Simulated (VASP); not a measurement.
# Si (P6_3/mmc) in VASP: a series of runs

Si is run at these levels: LDA; tasks: relaxation of shape and atoms at fixed volume, single point.

All numbers are computed with VASP 6.6.1; they aren't measurements. Logs are shortened: lines on timing, memory, paths and dates and some standing lists are left out, and cuts for length are marked.

### Step 1. The cell of the first run

It takes space group P6_3/mmc (No. 194, hexagonal). Conventional cell: a = 3.878 Å, b = 3.878 Å, c = 6.409 Å, α = 90.00°, β = 90.00°, γ = 120.00°. Within 3.1 Å of Si (site symmetry 3m) lie 4 Si at 2.38 to 2.40 Å.

### Step 2. Relaxation of shape and atoms at fixed volume, LDA (volume scaled by 1.06)

Input file INCAR:

```
PREC = Accurate ; ENCUT = 600
EDIFF = 1E-6 ; ISMEAR = 0
SIGMA = 0.02 ; LREAL = False
LASPH = True ; NELM = 60
ALGO = Normal ; ISIF = 4
LWAVE = False ; LCHARG = False
IBRION = 2 ; NSW = 50
EDIFFG = -0.01
```

Input file KPOINTS:

```
regular mesh
0
Gamma
  12 12 6
```

Input file POSCAR:

```
Si
1.0
    3.8777407473      0.0000000000      0.0000000000
   -1.9388703737      3.3582219964      0.0000000000
    0.0000000000      0.0000000000      6.4085067118
Si
4
Direct
    0.3333333333      0.6666666667      0.0628896995
    0.6666666667      0.3333333333      0.5628896995
    0.3333333333      0.6666666667      0.4371103005
    0.6666666667      0.3333333333      0.9371103005
```

Potentials or basis: VASP PAW LDA potentials, release 64 (Si).

On the command line:

```
$ cat potpaw_LDA.64/Si/POTCAR > POTCAR
$ mpirun -np 1 vasp_std > vasp.out
```

OUTCAR:

```text
PREC = Accurate
   ENCUT = 600
   EDIFF = 1E-6
   ISMEAR = 0
   LREAL = False
   LASPH = True
   NELM = 60
   ISIF = 4
   IBRION = 2
   NSW = 50
   EDIFFG = -0.01

 ion  position               nearest neighbor table
   1  0.333  0.667  0.063-   4 2.38   4 2.38   4 2.38   3 2.40
   2  0.667  0.333  0.563-   3 2.38   3 2.38   3 2.38   4 2.40
   3  0.333  0.667  0.437-   2 2.38   2 2.38   2 2.38   1 2.40
   4  0.667  0.333  0.937-   1 2.38   1 2.38   1 2.38   2 2.40

  LATTYP: Found a hexagonal cell.
 ALAT       =     3.8777407473
 C/A-ratio  =     1.6526392891

  Lattice vectors:

 A1 = (   3.8777407473,   0.0000000000,   0.0000000000)
 A2 = (  -1.9388703737,   3.3582219964,   0.0000000000)
 A3 = (   0.0000000000,   0.0000000000,   6.4085067118)

Analysis of symmetry for initial positions (statically):
=====================================================================
 Subroutine PRICEL returns:
 Original cell was already a primitive cell.

 Routine SETGRP: Setting up the symmetry group for a
 hexagonal supercell.

 Subroutine GETGRP returns: Found 24 space group operations
 (whereof 12 operations were pure point group operations)
 out of a pool of 24 trial point group operations.

The static configuration has the point symmetry D_3d.
 The point group associated with its full space group is D_6h.

Analysis of symmetry for dynamics (positions and initial velocities):
=====================================================================
 Subroutine PRICEL returns:
 Original cell was already a primitive cell.

 Routine SETGRP: Setting up the symmetry group for a
 hexagonal supercell.

 Subroutine GETGRP returns: Found 24 space group operations
 (whereof 12 operations were pure point group operations)
 out of a pool of 24 trial point group operations.

The dynamic configuration has the point symmetry D_3d.
 The point group associated with its full space group is D_6h.

 Subroutine INISYM returns: Found 24 space group operations
 (whereof 12 operations are pure point group operations),
 and found     1 'primitive' translations

----------------------------------------------------------------------------------------

                                     Primitive cell

  volume of cell :      83.4536

  direct lattice vectors                    reciprocal lattice vectors
     3.877740747  0.000000000  0.000000000     0.257882119  0.148888311  0.000000000
    -1.938870374  3.358221996  0.000000000     0.000000000  0.297776621  0.000000000
     0.000000000  0.000000000  6.408506712     0.000000000  0.000000000  0.156042592

  length of vectors
     3.877740747  3.877740747  6.408506712     0.297776621  0.297776621  0.156042592

  position of ions in fractional coordinates (direct lattice)
     0.333333333  0.666666667  0.062889699
     0.666666667  0.333333333  0.562889699
     0.333333333  0.666666667  0.437110301
     0.666666667  0.333333333  0.937110301

  ion indices of the primitive-cell ions
   primitive index   ion index
                 1           1
                 2           2
                 3           3
                 4           4

----------------------------------------------------------------------------------------

 KPOINTS: regular mesh

Automatic generation of k-mesh.
 Grid dimensions read from file:
 generate k-points for:   12   12    6

 Generating k-lattice:

  Cartesian coordinates                     Fractional coordinates (reciprocal lattice)
     0.021490177  0.012407359  0.000000000     0.083333333  0.000000000  0.000000000
     0.000000000  0.024814718  0.000000000     0.000000000  0.083333333  0.000000000
     0.000000000  0.000000000  0.026007099     0.000000000  0.000000000  0.166666667

  Length of vectors
     0.024814718  0.024814718  0.026007099

  Shift w.r.t. Gamma in fractional coordinates (k-lattice)
     0.000000000  0.000000000  0.000000000

 Subroutine IBZKPT returns following result:
 ===========================================

 Found     76 irreducible k-points:

 Following reciprocal coordinates:
            Coordinates               Weight
  0.000000  0.000000  0.000000      1.000000
  0.083333  0.000000  0.000000      6.000000
  0.166667  0.000000  0.000000      6.000000
  0.250000  0.000000  0.000000      6.000000
  0.333333  0.000000  0.000000      6.000000
  0.416667  0.000000  0.000000      6.000000
[... 16 lines left out ...]
  0.250000  0.000000  0.166667     12.000000
  0.333333  0.000000  0.166667     12.000000
 [... further k-points ...]
   k-points           NKPTS =     76   k-points in BZ     NKDIM =     76   number of bands    NBANDS=     12
   number of dos      NEDOS =    301   number of ions     NIONS =      4
   total plane-waves  NPLWV =  55296
   dimension x,y,z NGX =    32 NGY =   32 NGZ =   54
   dimension x,y,z NGXF=    64 NGYF=   64 NGZF=  108
   ions per type =               4
   NGX,Y,Z   is equivalent  to a cutoff of  13.72, 13.72, 14.01 a.u.
   NGXF,Y,Z  is equivalent  to a cutoff of  27.44, 27.44, 28.02 a.u.
 SYSTEM =  unknown system
   PREC   = accura    normal or accurate (medium, high low for compatibility)
   ISTART =      0    job   : 0-new  1-cont  2-samecut
   ICHARG =      2    charge: 1-file 2-atom 10-const
   ISPIN  =      1    spin polarized calculation?
   LNONCOLLINEAR =      F non collinear calculations
   LSORBIT =      F    spin-orbit coupling
   LASPH  =      T    aspherical Exc in radial PAW
   ENCUT  =  600.0 eV  44.10 Ry    6.64 a.u.   7.74  7.74 12.80*2*pi/ulx,y,z
   NELM   =     60;   NELMIN=  2; NELMDL= -5     # of ELM steps
   EDIFF  = 0.1E-05   stopping-criterion for ELM
   LREAL  =      F    real-space projection
   EDIFFG = -.1E-01   stopping-criterion for IOM
   NSW    =     50    number of steps for IOM
   IBRION =      2    ionic relax: 0-MD 1-quasi-New 2-CG
   NFREE  =      1    steps in history (QN), initial steepest desc. (CG)
   ISIF   =      4    stress and relaxation
   ISYM   =      2    0-nonsym 1-usesym 2-fastsym
   POTIM  = 0.5000    time-step for ionic-motion
   TEBEG  =    0.0;   TEEND  =   0.0 temperature during run
   PSTRESS=    0.0 pullay stress
   NELECT =      16.0000    total number of electrons
   NUPDOWN=      -1.0000    fix difference up-down
   EMIN   =  10.00;   EMAX   =-10.00  energy-range for DOS
   EFERMI =   0.00;   METHOD = LEGACY
   ISMEAR =     0;   SIGMA  =   0.02  broadening in eV -4-tet -1-fermi 0-gaus
   EFERMI_NEDOS =   21; number of points for ismear=-14 and -15
   IALGO  =     38    algorithm
   IMIX   =      4    mixing-type and parameters
     AMIX     =   0.40;   BMIX     =  1.00
     AMIX_MAG =   1.60;   BMIX_MAG =  1.00
  volume/ion in A,a.u.               =      20.86       140.79
  Fermi-wavevector in a.u.,A,eV,Ry     =   0.943988  1.783879 12.124334  0.891113
  Thomas-Fermi vector in A             =   2.071749
   LORBIT       =      0    0 simple, 1 ext, 2 COOP (PROOUT), +10 PAW based schemes
   GGA     = CA    functional components
   LHFCALC =     F    Hartree Fock is set to
   AEXX    =    0.0000 exact exchange contribution
   IVDW    =     0    specifies the selected vdW correction
   LEPSILON=     F    determine dielectric tensor
   LRPA    =     F    only Hartree local field effects (RPA)
 conjugate gradient relaxation of ions
 non-spin polarized calculation
 Gauss-broadening in eV      SIGMA  =   0.02
  energy-cutoff  :      600.00
  volume of cell :       83.45
 maximum number of plane-waves:      2834
 NGX is ok and might be reduce to    32
   NGX = 15   NGY = 15   NGZ = 25

 number of electron      16.0000000 magnetization

 Free energy of the ion-electron system (eV)
  ---------------------------------------------------
  ext. energy  EPLUGINS =         0.00000000
  ---------------------------------------------------
  free energy    TOTEN  =       -23.72541041 eV

  energy without entropy =      -23.72541041  energy(sigma->0) =      -23.72541041

 E-fermi :   5.6936     XC(G=0):  -9.4474

 val. band max:        5.5889804869   @ k =   0.0000   0.0000   0.0000
 cond. band min:       5.9733381244   @ k =   0.5000   0.0000   0.0000
 fundamental gap:      0.3843576375
 Fermi energy:         5.6936131808

 k-point     1 :       0.0000    0.0000    0.0000
  band No.  band energies     occupation
      1      -6.3378      2.00000
      2      -4.1382      2.00000
      3      -1.4553      2.00000
      4       4.1308      2.00000
      5       4.1308      2.00000
      6       5.2704      2.00000
      7       5.5890      2.00000
      8       5.5890      2.00000
      9       6.4199      0.00000
     10       7.5751      0.00000
     11       7.5751      0.00000
     12       7.7779      0.00000

 k-point     2 :       0.0833    0.0000    0.0000
  band No.  band energies     occupation
      1      -6.2593      2.00000
      2      -4.0581      2.00000
      3      -1.4159      2.00000
      4       3.4401      2.00000
      5       3.9676      2.00000
      6       4.9421      2.00000
      7       5.1537      2.00000
      8       5.4434      2.00000
      9       6.9035      0.00000
     10       7.6854      0.00000
     11       7.8180      0.00000
     12       7.8668      0.00000

 k-point     3 :       0.1667    0.0000    0.0000
  band No.  band energies     occupation
      1      -6.0261      2.00000
      2      -3.8196      2.00000
      3      -1.3263      2.00000
      4       2.2865      2.00000
      5       3.6045      2.00000
      6       3.7184      2.00000
      7       4.8025      2.00000
      8       5.1108      2.00000
      9       6.8591      0.00000
     10       8.0909      0.00000
     11       8.3391      0.00000
     12       8.7029      0.00000
[... 286 lines left out ...]
 k-point    23 :       0.2500    0.0000    0.1667
  band No.  band energies     occupation
      1      -5.5597      2.00000
      2      -3.7545      2.00000
      3      -0.8995      2.00000
      4       1.4540      2.00000
      5       2.1152      2.00000
      6       3.2917      2.00000
      7       4.2990      2.00000
      8       4.5890      2.00000
      9       6.4529      0.00000
     10       7.8845      0.00000
     11       8.2586      0.00000
     12       8.9784      0.00000

 k-point    24 :       0.3333    0.0000    0.1667
  band No.  band energies     occupation
      1      -5.0534      2.00000
      2      -3.2596      2.00000
      3      -1.3174      2.00000
      4       0.9371      2.00000
      5       1.1330      2.00000
      6       2.9820      2.00000
      7       3.8169      2.00000
      8       4.2926      2.00000
      9       6.2586      0.00000
     10       7.4539      0.00000
     11       8.1316      0.00000
     12       9.0916      0.00000

 [... further k-points ...]

------------------------ aborting loop because EDIFF is reached ----------------------------------------

  FORCE on cell =-STRESS in cart. coord.  units (eV):
  Direction    XX          YY          ZZ          XY          YZ          ZX
  --------------------------------------------------------------------------------------
  -------------------------------------------------------------------------------------
  Total       -2.5696225     -2.5696225     -2.5523465      0.0000000      0.0000000      0.0000000
  in kB      -49.3327004    -49.3327004    -49.0010298      0.0000000      0.0000000      0.0000000
  external PRESSURE =     -49.2221435 kB  Pullay stress =       0.0000000 kB

 VOLUME and BASIS-vectors are now :
 -----------------------------------------------------------------------------
  energy-cutoff  :      600.00
  volume of cell :       83.45
      direct lattice vectors                 reciprocal lattice vectors
     3.877740747  0.000000000  0.000000000     0.257882119  0.148888311  0.000000000
    -1.938870374  3.358221996  0.000000000     0.000000000  0.297776621  0.000000000
     0.000000000  0.000000000  6.408506712     0.000000000  0.000000000  0.156042592

 POSITION                                       TOTAL-FORCE (eV/Angst)
 -----------------------------------------------------------------------------------
     -0.00000      2.23881      0.40303         0.000000     -0.000000     -0.009252
      1.93887      1.11941      3.60728        -0.000000     -0.000000     -0.009252
     -0.00000      2.23881      2.80122         0.000000      0.000000      0.009252
      1.93887      1.11941      6.00548        -0.000000     -0.000000      0.009252
 -----------------------------------------------------------------------------------
    total drift:                               -0.000000      0.000000     -0.000000

  FREE ENERGIE OF THE ION-ELECTRON SYSTEM (eV)
  ---------------------------------------------------
  free  energy   TOTEN  =       -23.7254104072 eV

  energy  without entropy=      -23.7254104072  energy(sigma->0) =      -23.72541041

 reached required accuracy - stopping structural energy minimisation
```

Run time: 28 s. Hardware: 1 thread of AMD EPYC 9R45 (Zen 5), shared host; peak memory 0.19 GiB.

What came out:

```yaml
Free_energy: -23.7254 eV
Pressure_after_relaxing: -4.9 GPa
Largest_force_after_relaxing: 0.009 eV/Å
Band_gap_on_the_k_mesh: 0.38 eV, indirect (least direct gap 0.83 eV)
```

Forces on the atoms (eV/Å):
```
Si   0.000  0.000 -0.009
Si   0.000  0.000 -0.009
Si   0.000  0.000  0.009
Si   0.000  0.000  0.009
```

Final structure:
```
Si
1.0
     3.87774    0.00000    0.00000
    -1.93887    3.35822    0.00000
     0.00000    0.00000    6.40851
Si
4
Direct
  0.33333 0.66667 0.06289
  0.66667 0.33333 0.56289
  0.33333 0.66667 0.43711
  0.66667 0.33333 0.93711
```

Levels at points of the mesh, in eV from the valence-band top:
```
           k point  band 5  band 6  band 7  band 8  band 9  band 10  band 11  band 12
(0.00, 0.00, 0.00)   -1.46   -0.32    0.00    0.00    0.83     1.99     1.99     2.19
(0.50, 0.00, 0.00)   -4.51   -2.94   -2.87   -1.39    0.38     2.20     2.94     3.11
(0.00, 0.00, 0.50)   -0.89   -0.89   -0.89   -0.89    1.61     1.61     2.94     2.94
(0.50, 0.00, 0.50)   -2.37   -2.37   -2.33   -2.33    0.81     0.81     1.66     1.66
```

Caveat: the cell differs from its parent crystal (volume scaled by 1.06); the relaxation stopped at its first step, so nothing moved.

### Step 3. Single point, LDA

This run uses another cell than the first one, of 19.68 Å³/atom, 0.943 times its volume.

Input file INCAR:

```
SYSTEM = Si
  PREC = Accurate
  ENCUT = 520
  EDIFF = 1E-6
  ISMEAR = 0
  SIGMA = 0.03
  LREAL = .False.
  LASPH = .True.
  NELM = 60
  ALGO = Normal
  ISIF = 2
  LWAVE = .False.
  LCHARG = .False.
  GGA = CA
  NBANDS = 16
```

Input file KPOINTS:

```
regular mesh
0
Gamma
  12 12 6
  0 0 0
```

Input file POSCAR:

```
Si
1.0
    3.8019755277      0.0000000000      0.0000000000
   -1.9009877639      3.2926073916      0.0000000000
    0.0000000000      0.0000000000      6.2891200588
Si
4
Direct
    0.3333333333      0.6666666667      0.0630332899
    0.6666666667      0.3333333333      0.5630332899
    0.3333333333      0.6666666667      0.4369667101
    0.6666666667      0.3333333333      0.9369667101
```

Potentials or basis: VASP PAW LDA potentials, release 64 (Si).

On the command line:

```
$ cat potpaw_LDA.64/Si/POTCAR > POTCAR
$ mpirun -np 1 vasp_std > vasp.out
```

Wall time 57 s (1 thread of AMD EPYC 7R13 (Zen 3), shared host); peak memory 0.16 GiB.

Results (log left out):

| Property | Result |
| --- | --- |
| Free energy | -23.8004 eV |
| Pressure | 0.1 GPa |
| Band gap on the k mesh | 0.27 eV, indirect (least direct gap 1.00 eV) |

Levels at points of the mesh, in eV from the valence-band top:
| k point | band 4 | band 5 | band 6 | band 7 | band 8 | band 9 | band 10 | band 11 | band 12 | band 13 |
| --- | --- | --- | --- | --- | --- | --- | --- | --- | --- | --- |
| (0.00, 0.00, 0.00) | -1.54 | -1.54 | -0.37 | 0.00 | 0.00 | 1.00 | 1.95 | 1.95 | 2.30 | 3.61 |
| (0.50, 0.00, 0.00) | -6.05 | -4.79 | -3.12 | -3.10 | -1.47 | 0.27 | 2.29 | 2.87 | 3.05 | 4.42 |
| (0.00, 0.00, 0.50) | -4.31 | -0.94 | -0.94 | -0.94 | -0.94 | 1.78 | 1.78 | 2.94 | 2.94 | 2.94 |
| (0.50, 0.00, 0.50) | -7.37 | -2.51 | -2.51 | -2.47 | -2.47 | 0.80 | 0.80 | 1.55 | 1.55 | 5.61 |

A k mesh can miss the band edges.
